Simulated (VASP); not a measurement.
# LuNiC2: the relaxed cell at several levels, part 2 of 8

How close do the usual functionals, with and without dispersion, come to the cell of LuNiC2? The start is a computed cell from the Materials Project.

VASP 6.6.1, plane waves and PAW; the level of theory is named at each step.

Still holding for the runs below: The data set Lu_3 holds the 4f electrons frozen in the core, so no f bands or f moments appear. The k-mesh is coarse for a metal. A U on the itinerant d states of such a compound is hard to justify; it moves the bands at the Fermi level.

So far. Step 2 (Magnetic order: ferromagnetic): The moments fall under 0.1 μB, and the mesh shows no gap.

## Step 3: Magnetic order: antiferromagnetic, q = (0, 0, 1/2)

This step: LDA, DFT+U (Ni d 4 eV), spin-polarised from an antiferromagnetic start, 4f electrons in the core; plane waves and PAW (Lu_3, Ni, C) (VASP 6.6.1).

System of this step: LuNiC2. The structure is orthorhombic, space group Amm2 (No. 38). The conventional cell has a = 3.448 Å, b = 4.457 Å, c = 5.914 Å, α = 90.00°, β = 90.00°, γ = 90.00°. Nearest to Lu lie 8 C at 2.56 to 2.60 Å. Ni has 4 C at 1.91 to 1.96 Å nearest. Nearest to C lie 1 C at 1.37 Å and 2 Ni at 1.91 to 1.96 Å and 4 Lu at 2.56 to 2.60 Å. Nearest to C lie 1 C at 1.37 Å and 2 Ni at 1.91 to 1.96 Å and 4 Lu at 2.56 to 2.60 Å. Farther neighbours are not listed.

Next, a pattern with opposite moments, which needs a doubled cell; q is given in the reciprocal vectors of the primitive cell.

INCAR reads:

```
SYSTEM = LuNiC2
PREC = Accurate
ENCUT = 520
EDIFF = 1E-06
NELM = 100
ISMEAR = -1
SIGMA = 0.05
LREAL = .FALSE.
ALGO = Normal
GGA = CA
NBANDS = 39
ISPIN = 2
MAGMOM = 0 0 1 -1 0 0 0 0
LDAU = .TRUE.
LDAUTYPE = 2
LDAUL = -1 2 -1
LDAUU = 0 4 0
LDAUJ = 0 0 0
LDAUPRINT = 1
LASPH = .TRUE.
LMAXMIX = 4
LORBIT = 11
LWAVE = .FALSE.
LCHARG = .FALSE.
KPAR = 8
ISIF = 2
```

POSCAR reads:

```
LuNiC2
1.0
    3.4477031900      0.0000000000      0.0000000000
    0.0000000000      2.2283648400      2.9569991500
    0.0000000000     -4.4567296800      5.9139983000
Lu Ni C
2 2 4
Direct
    0.0000000000      0.9982328700      0.4991164350
    0.0000000000      0.9982328700      0.9991164350
    0.5000000000      0.3889052300      0.1944526150
    0.5000000000      0.3889052300      0.6944526150
    0.5000000000      0.8530720600      0.2723954250
    0.5000000000      0.8530720600      0.7723954250
    0.5000000000      0.5447908500      0.4265360300
    0.5000000000      0.5447908500      0.9265360300
```

KPOINTS reads:

```
Automatic mesh
0
Gamma
7 6 3
0 0 0
```

The projector-augmented-wave data sets are Lu_3, Ni and C (PBE family, release 64).

Started as:

```sh
> mpirun -np 8 vasp_std
```

Log:

```text
[banner, memory and clock lines left out]
running    8 mpi-ranks, on    1 nodes
 distrk:  each k-point on    1 cores,    8 groups
 distr:  one band on    1 cores,    1 groups

 POSCAR found type information on POSCAR LuNiC
 POSCAR found :  3 types and       8 ions
 [... a notice as in an earlier step ...]

 [... a notice as in an earlier step ...]

 LDA part: xc-table for (Slater(with rela. corr.)+CA(PZ))
 , standard interpolation
|                                                                             |
|           W    W    AA    RRRRR   N    N  II  N    N   GGGG   !!!           |
|           W    W   A  A   R    R  NN   N  II  NN   N  G    G  !!!           |
|           W    W  A    A  R    R  N N  N  II  N N  N  G       !!!           |
|           W WW W  AAAAAA  RRRRR   N  N N  II  N  N N  G  GGG   !            |
|           WW  WW  A    A  R   R   N   NN  II  N   NN  G    G                |
|           W    W  A    A  R    R  N    N  II  N    N   GGGG   !!!           |
|                                                                             |
|     Your reciprocal lattice and k-lattice belong to different lattice       |
|     classes:                                                                |
|                                                                             |
|        The reciprocal lattice is simple monoclinic,                         |
|        whereas your k-lattice is base centered orthorhombic.                |
|                                                                             |
|     Results are often still useful ...                                      |
|                                                                             |

 POSCAR, INCAR and KPOINTS ok, starting setup
 FFT: planning ... GRIDC
 FFT: planning ... GRID_SOFT
 FFT: planning ... GRID
 WAVECAR not read
 entering main loop
       N       E                     dE             d eps       ncg     rms          rms(c)
DAV:   1     0.357960696577E+03    0.35796E+03   -0.23311E+04 11026   0.168E+03
DAV:   2    -0.291904932559E+02   -0.38715E+03   -0.36717E+03 11536   0.671E+02
DAV:   3    -0.695728737972E+02   -0.40382E+02   -0.39360E+02 12410   0.177E+02
DAV:   4    -0.710145241625E+02   -0.14417E+01   -0.14289E+01 11464   0.232E+01
DAV:   5    -0.710506160219E+02   -0.36092E-01   -0.36000E-01 10546   0.468E+00    0.466E+01
DAV:   6    -0.789635644333E+02   -0.79129E+01   -0.12142E+02 11038   0.165E+02    0.475E+01
DAV:   7    -0.624107152801E+02    0.16553E+02   -0.49763E+01  9960   0.115E+02    0.188E+01
DAV:   8    -0.636653440747E+02   -0.12546E+01   -0.14213E+01 12192   0.448E+01    0.173E+01
DAV:   9    -0.628402703707E+02    0.82507E+00   -0.59563E+00  9564   0.386E+01    0.663E+00
DAV:  10    -0.628384127956E+02    0.18576E-02   -0.74560E-01 11938   0.106E+01    0.405E+00
DAV:  11    -0.628015722997E+02    0.36840E-01   -0.66534E-02 10162   0.335E+00    0.285E+00
DAV:  12    -0.627904294301E+02    0.11143E-01   -0.24160E-02 11600   0.151E+00    0.182E+00
DAV:  13    -0.627820823368E+02    0.83471E-02   -0.86995E-03 11178   0.150E+00    0.740E-01
DAV:  14    -0.627806788191E+02    0.14035E-02   -0.41177E-03 11042   0.671E-01    0.389E-01
DAV:  15    -0.627804099822E+02    0.26884E-03   -0.90026E-04 11716   0.315E-01    0.185E-01
DAV:  16    -0.627803513070E+02    0.58675E-04   -0.17920E-04 11944   0.173E-01    0.401E-02
DAV:  17    -0.627803550513E+02   -0.37443E-05   -0.40267E-05  9488   0.534E-02    0.115E-02
DAV:  18    -0.627803563334E+02   -0.12822E-05   -0.71387E-06  7920   0.289E-02    0.115E-02
DAV:  19    -0.627803558513E+02    0.48211E-06   -0.13145E-06  4582   0.245E-02
   1 F= -.62780356E+02 E0= -.62773312E+02  d E =-.140877E-01  mag=    -0.0000
```

Run time: 38 s. Hardware: 8 MPI ranks of AMD EPYC 9R45, shared host; peak memory 2.9 GiB; 4.7 min of CPU time.

Parts of OUTCAR (step 3):

```text
  LATTYP: Found a simple monoclinic cell.
 ALAT       =     3.7026279631
 B/A-ratio  =     0.9311503139
 C/A-ratio  =     1.9742407799
 COS(beta)  =    -0.2273346459

 Subroutine GETGRP returns: Found  2 space group operations
 (whereof  2 operations were pure point group operations)

The static configuration has the point symmetry C_1h.

 Found     40 irreducible k-points:

   k-points           NKPTS =     40   k-points in BZ     NKDIM =     40   number of bands    NBANDS=     39

   dimension x,y,z NGX =    28 NGY =   28 NGZ =   56
   dimension x,y,z NGXF=    56 NGYF=   56 NGZF=  112

   ENCUT  =  520.0 eV  38.22 Ry    6.18 a.u.   6.41  6.88 13.77*2*pi/ulx,y,z

   NELECT =      54.0000    total number of electrons

atom =   3  type =  2  l = 2

 onsite density matrix

spin component  1

  0.8806 -0.0000 -0.0000  0.0000 -0.0000
 -0.0000  0.7627 -0.0000 -0.0000 -0.0000
 -0.0000 -0.0000  0.8945 -0.0000  0.0138
  0.0000 -0.0000 -0.0000  0.9310 -0.0000
 -0.0000 -0.0000  0.0138 -0.0000  0.8915

spin component  2

  0.8806 -0.0000 -0.0000 -0.0000 -0.0000
 -0.0000  0.7627  0.0000 -0.0000  0.0000
 -0.0000  0.0000  0.8945 -0.0000  0.0138
 -0.0000 -0.0000 -0.0000  0.9310 -0.0000
 -0.0000  0.0000  0.0138 -0.0000  0.8915

 occupancies and eigenvectors

  o =  0.7627  v =  0.0000  0.0000  0.0000  0.0000  0.0000 -0.0000 -1.0000  0.0000 -0.0000  0.0000      0.0000  0.0000  0.0000  0.0000  0.0000  0.0000  0.0000  0.0000  0.0000  0.0000
  o =  0.7627  v = -0.0000 -1.0000 -0.0000 -0.0000  0.0000  0.0000  0.0000  0.0000  0.0000  0.0000      0.0000  0.0000  0.0000  0.0000  0.0000  0.0000  0.0000  0.0000  0.0000  0.0000
  o =  0.8791  v =  0.0000  0.0000  0.0000  0.0000  0.0000 -0.0000 -0.0000 -0.6680  0.0000  0.7442      0.0000  0.0000  0.0000  0.0000  0.0000  0.0000  0.0000  0.0000  0.0000  0.0000
  o =  0.8791  v = -0.0000  0.0000 -0.6680  0.0000  0.7442  0.0000  0.0000  0.0000  0.0000  0.0000      0.0000  0.0000  0.0000  0.0000  0.0000  0.0000  0.0000  0.0000  0.0000  0.0000
  o =  0.8806  v =  0.0000  0.0000  0.0000  0.0000  0.0000  1.0000 -0.0000 -0.0000  0.0000  0.0000      0.0000  0.0000  0.0000  0.0000  0.0000  0.0000  0.0000  0.0000  0.0000  0.0000
  o =  0.8806  v =  1.0000 -0.0000 -0.0000 -0.0000  0.0000  0.0000  0.0000  0.0000  0.0000  0.0000      0.0000  0.0000  0.0000  0.0000  0.0000  0.0000  0.0000  0.0000  0.0000  0.0000
  o =  0.9069  v =  0.0000  0.0000 -0.7442 -0.0000 -0.6680  0.0000  0.0000  0.0000  0.0000  0.0000      0.0000  0.0000  0.0000  0.0000  0.0000  0.0000  0.0000  0.0000  0.0000  0.0000
  o =  0.9069  v =  0.0000  0.0000  0.0000  0.0000  0.0000 -0.0000  0.0000  0.7442  0.0000  0.6680      0.0000  0.0000  0.0000  0.0000  0.0000  0.0000  0.0000  0.0000  0.0000  0.0000
  o =  0.9310  v =  0.0000  0.0000  0.0000  0.0000  0.0000  0.0000  0.0000  0.0000 -1.0000  0.0000      0.0000  0.0000  0.0000  0.0000  0.0000  0.0000  0.0000  0.0000  0.0000  0.0000
  o =  0.9310  v =  0.0000 -0.0000 -0.0000  1.0000 -0.0000  0.0000  0.0000  0.0000  0.0000  0.0000      0.0000  0.0000  0.0000  0.0000  0.0000  0.0000  0.0000  0.0000  0.0000  0.0000

atom =   4  type =  2  l = 2

 onsite density matrix

spin component  1

spin component  2

 occupancies and eigenvectors

  o =  0.7627  v = -0.0000 -1.0000  0.0000  0.0000  0.0000  0.0000  0.0000  0.0000  0.0000  0.0000      0.0000  0.0000  0.0000  0.0000  0.0000  0.0000  0.0000  0.0000  0.0000  0.0000
  o =  0.7627  v =  0.0000  0.0000  0.0000  0.0000  0.0000 -0.0000 -1.0000 -0.0000 -0.0000  0.0000      0.0000  0.0000  0.0000  0.0000  0.0000  0.0000  0.0000  0.0000  0.0000  0.0000
  o =  0.8791  v = -0.0000 -0.0000 -0.6680  0.0000  0.7442  0.0000  0.0000  0.0000  0.0000  0.0000      0.0000  0.0000  0.0000  0.0000  0.0000  0.0000  0.0000  0.0000  0.0000  0.0000
  o =  0.8791  v =  0.0000  0.0000  0.0000  0.0000  0.0000 -0.0000  0.0000 -0.6680  0.0000  0.7442      0.0000  0.0000  0.0000  0.0000  0.0000  0.0000  0.0000  0.0000  0.0000  0.0000
  o =  0.8806  v =  1.0000 -0.0000 -0.0000  0.0000  0.0000  0.0000  0.0000  0.0000  0.0000  0.0000      0.0000  0.0000  0.0000  0.0000  0.0000  0.0000  0.0000  0.0000  0.0000  0.0000
  o =  0.8806  v =  0.0000  0.0000  0.0000  0.0000  0.0000  1.0000 -0.0000 -0.0000 -0.0000  0.0000      0.0000  0.0000  0.0000  0.0000  0.0000  0.0000  0.0000  0.0000  0.0000  0.0000
  o =  0.9069  v =  0.0000  0.0000  0.0000  0.0000  0.0000  0.0000  0.0000 -0.7442 -0.0000 -0.6680      0.0000  0.0000  0.0000  0.0000  0.0000  0.0000  0.0000  0.0000  0.0000  0.0000
  o =  0.9069  v = -0.0000  0.0000  0.7442  0.0000  0.6680  0.0000  0.0000  0.0000  0.0000  0.0000      0.0000  0.0000  0.0000  0.0000  0.0000  0.0000  0.0000  0.0000  0.0000  0.0000
  o =  0.9310  v =  0.0000 -0.0000  0.0000 -1.0000  0.0000  0.0000  0.0000  0.0000  0.0000  0.0000      0.0000  0.0000  0.0000  0.0000  0.0000  0.0000  0.0000  0.0000  0.0000  0.0000
  o =  0.9310  v =  0.0000  0.0000  0.0000  0.0000  0.0000  0.0000 -0.0000 -0.0000  1.0000 -0.0000      0.0000  0.0000  0.0000  0.0000  0.0000  0.0000  0.0000  0.0000  0.0000  0.0000

 E-fermi :   6.4497

 spin component 1
 k-point     1 :       0.0000    0.0000    0.0000
  band No.  band energies     occupation
    ...
     22       3.4532      1.00000
     23       4.0846      1.00000
     24       4.3245      1.00000
     25       4.5548      1.00000
     26       4.8746      1.00000
     27       6.6719      0.01162
     28       6.8878      0.00016
     29       6.9172      0.00009
     30       7.9912      0.00000
     31       8.6599      0.00000
    ...

 k-point     2 :       0.1429    0.0000    0.0000
  band No.  band energies     occupation
    ...
     22       3.4665      1.00000
     23       3.9771      1.00000
     24       4.1540      1.00000
     25       4.6563      1.00000
     26       4.9935      1.00000
     27       6.4611      0.44353
     28       6.6573      0.01550
     29       7.3899      0.00000
     30       7.8978      0.00000
     31       8.0235      0.00000
    ...

 k-point     3 :       0.2857    0.0000    0.0000
  band No.  band energies     occupation
    ...
     24       3.9606      1.00000
     25       4.7615      1.00000
     26       5.2596      1.00000
     27       5.8418      0.99999
     28       6.2534      0.98065
     29       6.9641      0.00003
     30       8.1905      0.00000
     31       8.3194      0.00000
     32       9.5033      0.00000
     33       9.6253      0.00000
    ...

 k-point     4 :       0.4286    0.0000    0.0000
  band No.  band energies     occupation
    ...
     24       4.1624      1.00000
     25       4.8214      1.00000
     26       5.2183      1.00000
     27       5.4772      1.00000
     28       5.7075      1.00000
     29       6.5754      0.07498
     30       8.6450      0.00000
     31       8.8410      0.00000
     32       9.5613      0.00000
     33      10.7069      0.00000
    ...

  Total       -5.1758664     -6.4952929     -7.2716410      0.0000000     -0.0001095      0.0000000
  in kB      -91.2570205   -114.5201652   -128.2081565      0.0000000     -0.0019298      0.0000000
  external PRESSURE =    -111.3284474 kB  Pullay stress =       0.0000000 kB

  energy-cutoff  :      520.00
  volume of cell :       90.87
      direct lattice vectors                 reciprocal lattice vectors
     3.447703190  0.000000000  0.000000000     0.290048170  0.000000000  0.000000000
     0.000000000  2.228364840  2.956999150     0.000000000  0.224379774  0.169090343
     0.000000000 -4.456729680  5.913998300     0.000000000 -0.112189887  0.084545171

 POSITION                                       TOTAL-FORCE (eV/Angst)
 -----------------------------------------------------------------------------------
      0.00000      0.00000      5.90355        -0.000000     -0.000019      0.004513
      0.00000     -2.22836      8.86055        -0.000000     -0.000019      0.004513
      1.72385     -0.00000      2.29998         0.000000      0.000003      0.119789
      1.72385     -2.22836      5.25698         0.000000      0.000003      0.119789
      1.72385      0.68696      4.13348        -0.000000     -0.105925     -0.062148
      1.72385     -1.54140      7.09048        -0.000000     -0.105925     -0.062148
      1.72385     -0.68696      4.13348        -0.000000      0.105941     -0.062154
      1.72385     -2.91533      7.09048        -0.000000      0.105941     -0.062154
 -----------------------------------------------------------------------------------
    total drift:                                0.000000     -0.000118      0.000905

  FREE ENERGIE OF THE ION-ELECTRON SYSTEM (eV)
  ---------------------------------------------------
  free  energy   TOTEN  =       -62.7803558513 eV

  energy  without entropy=      -62.7662681446  energy(sigma->0) =      -62.77331200

 total charge
# of ion       s       p       d       tot
------------------------------------------
    1        0.355   6.686   1.141   8.182
    2        0.355   6.686   1.141   8.182
    3        0.532   0.749   8.680   9.961
    4        0.532   0.749   8.680   9.961
    5        0.850   1.602   0.000   2.453
    6        0.850   1.602   0.000   2.453
    7        0.850   1.602   0.000   2.453
    8        0.850   1.602   0.000   2.453
--------------------------------------------------
tot          5.175  21.279  19.642  46.096

 magnetization (x)
# of ion       s       p       d       tot
------------------------------------------
    1        0.000   0.000   0.000   0.000
    2       -0.000  -0.000  -0.000  -0.000
    3       -0.000  -0.000   0.000   0.000
    4        0.000   0.000  -0.000  -0.000
    5        0.000   0.000   0.000   0.000
    6       -0.000  -0.000   0.000  -0.000
    7        0.000  -0.000   0.000  -0.000
    8       -0.000   0.000   0.000   0.000
--------------------------------------------------
tot          0.000   0.000   0.000   0.000

[... 6 further parts left out ...]
```

Numbers from this step:

| Item | Value |
| --- | --- |
| SCF cycles | 19 |
| electrons | 54 |
| bands | 39 |
| irreducible k-points | 40 |
| symmetry operations | 2 |
| free energy (TOTEN) | -62.7804 eV |
| energy at zero smearing | -62.7733 eV |
| pressure | -11.13 GPa |

The spin moment in the PAW sphere vanishes on all atoms.

Force by atom:

| atom | x (eV/Å) | y (eV/Å) | z (eV/Å) | size |
| --- | --- | --- | --- | --- |
| Lu1 | 0.000 | 0.000 | 0.005 | 0.005 |
| Lu2 | 0.000 | 0.000 | 0.005 | 0.005 |
| Ni3 | 0.000 | 0.000 | 0.120 | 0.120 |
| Ni4 | 0.000 | 0.000 | 0.120 | 0.120 |
| C5 | 0.000 | -0.106 | -0.062 | 0.123 |
| C6 | 0.000 | -0.106 | -0.062 | 0.123 |
| C7 | 0.000 | 0.106 | -0.062 | 0.123 |
| C8 | 0.000 | 0.106 | -0.062 | 0.123 |

The energy lies -0.0 meV an atom from the first pattern, a difference of sampling, since both runs hold the same state. The moments fall under 0.1 μB, and the mesh shows no gap.

(Continued in part 3 of 8.)

[Lines on the potential files, build, host, timing and source positions are cut from VASP's logs without a mark.]

[Logs are printed without paths, hosts, clocks, repeated set-up lines and the standing remarks that a program may print on its own settings, such as how far it seeks lower states.]

[Hosts, paths, dates, database ids (printed as entryN), source tags and the programs' standing remarks are cut or masked in the printed files.]

[A measured line is paired with the nearest computed mode of its activity, which favours agreement.]

[In band tables of VASP the shares of atoms and orbitals are scaled to a sum of 1 inside the atoms' spheres.]
